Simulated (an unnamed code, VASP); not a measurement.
# Si2Ni: VASP beside the unnamed code

Aim: how closely do two programs agree when they are given the same cell, functional and k mesh? The structure shown is frame 180 of VASP's trajectory.

Method: plane waves, with VASP 6.6.1 beside it; single point at PBEsol, in the unnamed code.

## 1. Starting point

The cell holds 36 atoms: 12 Ni and 24 Si. Cell: a = 7.706 Å, b = 7.706 Å, c = 11.559 Å, α = 60.0°, β = 60.0°, γ = 60.0°. It derives from Si2Ni.

## 2. VASP: dynamics, PBEsol

This run makes the geometry at which the two programs are then compared.

Lines of VASP's logs that name or quote its potential files are left out.

INCAR

```
SYSTEM = Si2Ni
PREC = Normal
ENCUT = 230
EDIFF = 1E-04
NELM = 120
ISMEAR = -1
SIGMA = 0.1723
LREAL = Auto
ALGO = VeryFast
GGA = PS
LWAVE = .FALSE.
LCHARG = .FALSE.
NCORE = 4
IBRION = 0
NSW = 180
POTIM = 2
TEBEG = 2000
TEEND = 300
ISYM = 0
ISIF = 2
NELMIN = 4
MAXMIX = 40
NBLOCK = 5
RANDOM_SEED = 941605 0 0
NWRITE = 1
MDALGO = 0
SMASS = -1
```

POSCAR

```
Si2Ni
   1.00000000000000
     0.0000000000000000    5.4491446194000002    5.4491446194000002
     5.4491446194000002    0.0000000000000000    5.4491446194000002
     8.1737169290999994    8.1737169290999994    0.0000000000000000
  Ni              Si
    12    24
Direct
     0.8718911699489422    0.0379872288647825    0.0029012251200641
     0.1413741133074553    0.9555236588936141    0.2957922457341021
     0.8847359353852732    0.0287905317065042    0.7224722390279457
     0.0552800784449800    0.5045376837095499    0.9542834457250448
     0.0650682360630792    0.5053429991577294    0.2799071482337388
     0.0052407883362382    0.5659109969153177    0.6184054129815075
     0.3762089066977774    0.1071274624394172    0.0349354113612445
     0.5574434085970446    0.9453384323180246    0.3244094305494945
     0.4248418238439886    0.9715221408666765    0.7193493248526035
     0.5113666168816160    0.5241905796021183    0.0194285195741441
     0.4714686563895477    0.4173095303012643    0.4038639318608754
     0.5497165095968944    0.5042994300992187    0.6206645048852075
     0.3853519330939801    0.3249399993478693    0.2940796387142740
     0.3547645737713799    0.3657014822009444    0.6270597721004668
     0.3539453714889051    0.4310428426648246    0.9405246408487955
     0.4613850619019285    0.8064983091914535    0.2297730837670199
     0.4492106413653796    0.8738900854587226    0.5494132639230472
     0.4690513817900006    0.8259309917067905    0.9116239614155451
     0.0441117253900851    0.3173750984676250    0.2165916096021893
     0.9191133898565985    0.3849186821473498    0.5272168290868721
     0.8776172833450310    0.4286814991186719    0.8815164585247348
     0.9015101806798360    0.8759068095429865    0.2206939653339426
     0.7896379976237115    0.9083568229671326    0.6475360659924886
     0.7286935712035577    0.8556536461075660    0.9742056264963229
     0.0729764425060589    0.1463554942065367    0.0611387430282740
     0.1436221840601313    0.0246486821379909    0.4607804465743657
     0.0359655381104454    0.1289928026380719    0.7844385476770235
     0.1365592194711939    0.7146364359997713    0.0337443377126112
     0.1403279599953971    0.6432399400171011    0.3769823242385258
     0.1621026490630010    0.6881308971672555    0.6945594184829883
     0.5489828781646785    0.1720105579457760    0.1022921053030258
     0.7014824802142353    0.1165264421950576    0.4351943308716156
     0.5165276446761380    0.1718843784605945    0.8000943408944809
     0.6873762080111722    0.4712665001372688    0.1559331749464578
     0.6835418109572232    0.5623047921985971    0.3501775203612700
     0.6145288723486030    0.6192546873271555    0.7319259816029861

  0.34676173E-02 -0.56627745E-02 -0.56362595E-02
 -0.23613747E-02  0.85824686E-02 -0.44998831E-02
  0.41303698E-02 -0.57462788E-02 -0.85708172E-02
 -0.21616420E-02  0.40247177E-02  0.10300327E-01
  0.58484659E-02 -0.34992677E-02  0.22428541E-03
 -0.69795810E-04 -0.19230659E-02 -0.49425117E-02
 -0.24553099E-02 -0.11541900E-03 -0.13535675E-02
 -0.58012113E-02  0.43251284E-02 -0.14496177E-02
 -0.25471219E-02 -0.59672921E-02  0.75533927E-02
  0.25998787E-03 -0.25392418E-02  0.83997306E-02
  0.13507266E-02 -0.66305301E-02  0.10701558E-01
  0.34027659E-02  0.96696468E-02 -0.73454948E-03
 -0.46079969E-03 -0.71902155E-02  0.10380666E-01
 -0.29847793E-02  0.15430790E-02  0.81845018E-02
  0.54297270E-02  0.71428269E-02 -0.23351664E-02
 -0.26615666E-02 -0.61678597E-02 -0.96391765E-02
 -0.36653636E-03 -0.16294317E-02  0.64041362E-02
 -0.11186734E-01  0.36472903E-02 -0.63517494E-02
  0.40175609E-02 -0.44119366E-02 -0.41246226E-02
 -0.92206630E-02 -0.23652121E-02 -0.25512962E-02
  0.98571604E-02  0.10607350E-01 -0.18794171E-01
 -0.69432222E-02 -0.71357060E-04 -0.36928115E-02
 -0.32023673E-03 -0.10833672E-01  0.52114853E-03
  0.13107979E-01  0.87171480E-02 -0.49419079E-02
 -0.16335705E-02  0.53002235E-03 -0.58184427E-02
  0.39411752E-02 -0.47583512E-02  0.27946907E-02
 -0.57947642E-02 -0.74101450E-02  0.16944840E-02
 -0.59588618E-03 -0.55049567E-02  0.41158821E-03
  0.12328056E-01 -0.15590183E-01 -0.16360584E-02
  0.11256895E-01  0.73167645E-03  0.68217464E-02
  0.16200695E-02  0.77862138E-02  0.75409228E-02
 -0.77906785E-02  0.15282675E-01  0.12696974E-02
 -0.12636519E-02  0.79241824E-02  0.70289086E-02
 -0.19134640E-01 -0.39140673E-02 -0.49214150E-02
 -0.38207448E-02  0.89078592E-02 -0.75209850E-02
  0.62180174E-02  0.84827592E-02 -0.16054291E-02

           1
   2.00000000000000
  0.10000000E+01  0.00000000E+00  0.00000000E+00  0.00000000E+00
  0.86918127E+00  0.38628455E-01  0.33222211E-02
  0.14255668E+00  0.95268950E+00  0.29710389E+00
  0.88135055E+00  0.29030171E-01  0.72332313E+00
  0.58305633E-01  0.50529266E+00  0.95325120E+00
  0.63393946E-01  0.50709961E+00  0.28016712E+00
  0.39936602E-02  0.56534407E+00  0.61876628E+00
  0.37638991E+00  0.10644966E+00  0.34786500E-01
  0.55903572E+00  0.94321407E+00  0.32440619E+00
  0.42560033E+00  0.97353595E+00  0.71738354E+00
  0.51239439E+00  0.52624576E+00  0.18122017E-01
  0.47196787E+00  0.42073811E+00  0.40190872E+00
  0.55073178E+00  0.50301456E+00  0.62235370E+00
  0.38602199E+00  0.32807996E+00  0.29187358E+00
  0.35709748E+00  0.36637253E+00  0.62588207E+00
  0.35383121E+00  0.43029992E+00  0.94234850E+00
  0.45897267E+00  0.80537283E+00  0.22987215E+00
  0.45015414E+00  0.87529710E+00  0.54838557E+00
  0.47060801E+00  0.82204308E+00  0.91147865E+00
  0.41807856E-01  0.31816511E+00  0.21704798E+00
  0.91990327E+00  0.38319240E+00  0.52611151E+00
  0.87430594E+00  0.42509481E+00  0.88631950E+00
  0.90209358E+00  0.87396803E+00  0.22028757E+00
  0.78780426E+00  0.91038184E+00  0.64610770E+00
  0.72698087E+00  0.85555252E+00  0.97748040E+00
  0.72305723E-01  0.14489067E+00  0.61715579E-01
  0.14253856E+00  0.26758044E-01  0.46033856E+00
  0.35980055E-01  0.12960021E+00  0.78261571E+00
  0.13573386E+00  0.71561286E+00  0.32947585E-01
  0.13490430E+00  0.64806312E+00  0.37678339E+00
  0.16142301E+00  0.69131433E+00  0.69519155E+00
  0.55149833E+00  0.17226285E+00  0.10252032E+00
  0.70594980E+00  0.11252514E+00  0.43595559E+00
  0.51950366E+00  0.17148818E+00  0.80004927E+00
  0.68926626E+00  0.46757014E+00  0.15371542E+00
  0.68449749E+00  0.55858869E+00  0.35172004E+00
  0.61464987E+00  0.61854445E+00  0.73392094E+00
 -0.27993886E-02  0.68076291E-03  0.41594461E-03
  0.13458715E-02 -0.29775842E-02  0.13281378E-02
 -0.34113184E-02  0.19137018E-03  0.86999383E-03
  0.31842376E-02  0.68267649E-03 -0.10458029E-02
 -0.16043397E-02  0.16491630E-02  0.23474509E-03
 -0.12182699E-02 -0.53301543E-03  0.32474989E-03
  0.15669641E-03 -0.59133858E-03 -0.16110323E-03
  0.16061586E-02 -0.21343561E-02  0.36088230E-05
  0.78854922E-03  0.19098246E-02 -0.18865176E-02
  0.10029355E-02  0.22316826E-02 -0.13782234E-02
  0.54991820E-03  0.33828081E-02 -0.19306697E-02
  0.99153864E-03 -0.12967517E-02  0.17025345E-02
  0.62376185E-03  0.32464706E-02 -0.21601414E-02
  0.25123180E-02  0.72439151E-03 -0.11857757E-02
 -0.42049511E-03 -0.85039621E-03  0.19634559E-02
 -0.25169594E-02 -0.11231041E-02  0.17786458E-03
  0.10118737E-02  0.14115458E-02 -0.10909444E-02
  0.16495331E-02 -0.41756774E-02 -0.18828397E-03
 -0.22558546E-02  0.90441074E-03  0.54193530E-03
  0.81086951E-03 -0.17016733E-02 -0.11759439E-02
 -0.33067209E-02 -0.35337011E-02  0.48107160E-02
  0.56240666E-03 -0.19252833E-02 -0.48183997E-03
 -0.18130528E-02  0.21655475E-02 -0.13543089E-02
 -0.18160872E-02 -0.64345931E-04  0.32881310E-02
 -0.43652519E-03 -0.14662290E-02  0.54905967E-03
 -0.10933949E-02  0.20666428E-02 -0.47521400E-03
 -0.22717476E-03  0.51945809E-03 -0.16630305E-02
 -0.82383008E-03  0.10148465E-02 -0.80327276E-03
 -0.53925519E-02  0.49659954E-02 -0.29251990E-03
 -0.60655384E-03  0.31970588E-02  0.57394404E-03
  0.25634024E-02  0.21217447E-03  0.14879473E-03
  0.43507731E-02 -0.37652949E-02  0.74662691E-03
  0.28744360E-02 -0.37797120E-03  0.15894171E-05
  0.17971583E-02 -0.37483359E-02 -0.21516653E-02
  0.68560753E-03 -0.36951988E-02  0.14401801E-02
  0.28710838E-04 -0.67851601E-03  0.19624673E-02
  0.00000000E+00  0.00000000E+00  0.00000000E+00
  0.00000000E+00  0.00000000E+00  0.00000000E+00
  0.00000000E+00  0.00000000E+00  0.00000000E+00
  0.00000000E+00  0.00000000E+00  0.00000000E+00
  0.00000000E+00  0.00000000E+00  0.00000000E+00
  0.00000000E+00  0.00000000E+00  0.00000000E+00
  0.00000000E+00  0.00000000E+00  0.00000000E+00
  0.00000000E+00  0.00000000E+00  0.00000000E+00
  0.00000000E+00  0.00000000E+00  0.00000000E+00
  0.00000000E+00  0.00000000E+00  0.00000000E+00
  0.00000000E+00  0.00000000E+00  0.00000000E+00
  0.00000000E+00  0.00000000E+00  0.00000000E+00
  0.00000000E+00  0.00000000E+00  0.00000000E+00
  0.00000000E+00  0.00000000E+00  0.00000000E+00
  0.00000000E+00  0.00000000E+00  0.00000000E+00
  0.00000000E+00  0.00000000E+00  0.00000000E+00
  0.00000000E+00  0.00000000E+00  0.00000000E+00
  0.00000000E+00  0.00000000E+00  0.00000000E+00
  0.00000000E+00  0.00000000E+00  0.00000000E+00
  0.00000000E+00  0.00000000E+00  0.00000000E+00
  0.00000000E+00  0.00000000E+00  0.00000000E+00
  0.00000000E+00  0.00000000E+00  0.00000000E+00
  0.00000000E+00  0.00000000E+00  0.00000000E+00
  0.00000000E+00  0.00000000E+00  0.00000000E+00
  0.00000000E+00  0.00000000E+00  0.00000000E+00
  0.00000000E+00  0.00000000E+00  0.00000000E+00
  0.00000000E+00  0.00000000E+00  0.00000000E+00
  0.00000000E+00  0.00000000E+00  0.00000000E+00
  0.00000000E+00  0.00000000E+00  0.00000000E+00
  0.00000000E+00  0.00000000E+00  0.00000000E+00
  0.00000000E+00  0.00000000E+00  0.00000000E+00
  0.00000000E+00  0.00000000E+00  0.00000000E+00
  0.00000000E+00  0.00000000E+00  0.00000000E+00
  0.00000000E+00  0.00000000E+00  0.00000000E+00
  0.00000000E+00  0.00000000E+00  0.00000000E+00
  0.00000000E+00  0.00000000E+00  0.00000000E+00
```

KPOINTS

```
Automatic mesh
0
Gamma
2 2 2
0 0 0
```

PAW data sets: Ni and Si (PBE family, release 64).

On the command line:

```
$ mpirun -np 4 vasp_std
```

Numbers of over 12 decimals in the logs are rounded to 6 here.

Output:

```text
[banner, memory and clock lines left out]
running    4 mpi-ranks, on    1 nodes
[...]
|                                                                             |
|               ----> ADVICE to this user running VASP <----                  |
|                                                                             |
|     You enforced a specific xc type in the INCAR file but a different       |
|     [... a line on the potential file left out ...]
|     I HOPE YOU KNOW WHAT YOU ARE DOING!                                     |
|                                                                             |

 LDA part: xc-table for (Slater+PW92), standard interpolation
 POSCAR, INCAR and KPOINTS ok, starting setup
[...]
prediction of wavefunctions initialized - no I/O
 entering main loop
       N       E                     dE             d eps       ncg     rms          rms(c)
RMM:   1     0.836116518833E+03    0.83612E+03   -0.47925E+04  1032   0.811E+02
[...]
174 T=   461. E= -.21864279E+03 F= -.22072849E+03 E0= -.22013906E+03  EK= 0.20857E+01 SP= 0.00E+00 SK= 0.00E+00
    175 T=   484. E= -.21864307E+03 F= -.22083187E+03 E0= -.22024131E+03  EK= 0.21888E+01 SP= 0.00E+00 SK= 0.00E+00
    176 T=   338. E= -.21939662E+03 F= -.22092477E+03 E0= -.22033280E+03  EK= 0.15281E+01 SP= 0.00E+00 SK= 0.00E+00
    177 T=   355. E= -.21939018E+03 F= -.22099830E+03 E0= -.22040503E+03  EK= 0.16081E+01 SP= 0.00E+00 SK= 0.00E+00
    178 T=   371. E= -.21939025E+03 F= -.22107086E+03 E0= -.22047618E+03  EK= 0.16806E+01 SP= 0.00E+00 SK= 0.00E+00
    179 T=   387. E= -.21939031E+03 F= -.22114154E+03 E0= -.22054539E+03  EK= 0.17512E+01 SP= 0.00E+00 SK= 0.00E+00
    180 T=   402. E= -.21939032E+03 F= -.22121011E+03 E0= -.22061241E+03  EK= 0.18198E+01 SP= 0.00E+00 SK= 0.00E+00
Information: wavefunction orthogonal band  123  0.8836
Information: wavefunction orthogonal band  124  0.8628
Information: wavefunction orthogonal band  127  0.8475
Information: wavefunction orthogonal band  127  0.8760
Information: wavefunction orthogonal band  123  0.8969
Information: wavefunction orthogonal band  127  0.8955
Information: wavefunction orthogonal band  125  0.8733
[...]
prediction of wavefunctions
 wavefunctions rotated
```

Hardware: 4 MPI ranks of AMD EPYC 7R43 (Zen 3), shared host.

OUTCAR, selected parts (step 2):

```text
  Total      -29.2238963    -29.8055710    -27.4961433     -3.0465360      0.7076487      0.9948161
  in kB      -96.4589306    -98.3788567    -90.7561590    -10.0556615      2.3357269      3.2835765
  external PRESSURE =     -95.1979821 kB  Pullay stress =       0.0000000 kB

 POSITION                                       TOTAL-FORCE (eV/Angst)
 -----------------------------------------------------------------------------------
     13.26273     13.47378     10.47894         0.229464     -0.634180      0.188619
      7.84168      2.67208      5.54826         0.339525     -0.222327      0.355536
     10.56003      5.40819      5.59710        -0.114322     -0.253982     -0.165821
     11.07433      7.88646      3.23037         0.771709      0.322244     -0.447241
      5.28362      2.73517      2.69832        -0.398200      0.337499     -0.498034
      8.23210     10.57583      7.94047        -0.389651      0.477107      0.253389
      0.40682      2.32266      2.44997        -0.129442      0.736144      0.206049
      7.96505      5.63322      8.22283         0.822942      0.233622     -0.296962
      5.69719      8.22457      2.70240         0.221107     -0.064758      0.503622
      2.88579      3.01038      5.43567        -0.009221      0.268040      0.192599
      5.61324      5.57174      5.25152        -0.495045      0.321287      0.479283
      8.32963      8.65989      5.80626         0.040540     -0.658273      0.278511
      4.10218      4.28893      3.97383         0.028643      0.059942      0.339998
      6.99849      6.71326      3.90777         0.547452      0.348797     -0.268917
[...]
-----------------------------------------------------------------------------------
    total drift:                               -0.015178      0.007650     -0.003832

  FREE ENERGIE OF THE ION-ELECTRON SYSTEM (eV)
  ---------------------------------------------------
  free  energy   TOTEN  =      -221.2101097623 eV

  energy  without entropy=     -220.0147093591  energy(sigma->0) =     -220.61240956

[... 3 further parts left out ...]
[key lines of the parts left out:]
E-fermi :   9.7099
```

This run has no spin polarisation, although Ni can carry a moment. The k-mesh is coarse for a metal. LASPH is off, so gradient terms of the non-spherical density inside the spheres are left out; for open d or f shells this can shift gaps and moments. The PAW data sets were made with PBE, which is usual practice but a small mismatch for other functionals.

(Continued in part 2 of 2.)

[Lines on the potential files, build, host, timing and source positions are cut from VASP's logs without a mark.]

[Logs are printed without paths, hosts, clocks, repeated set-up lines and the standing remarks that a program may print on its own settings, such as how far it seeks lower states.]

[Hosts, paths, dates, database ids (printed as entryN), source tags and the programs' standing remarks are cut or masked in the printed files.]
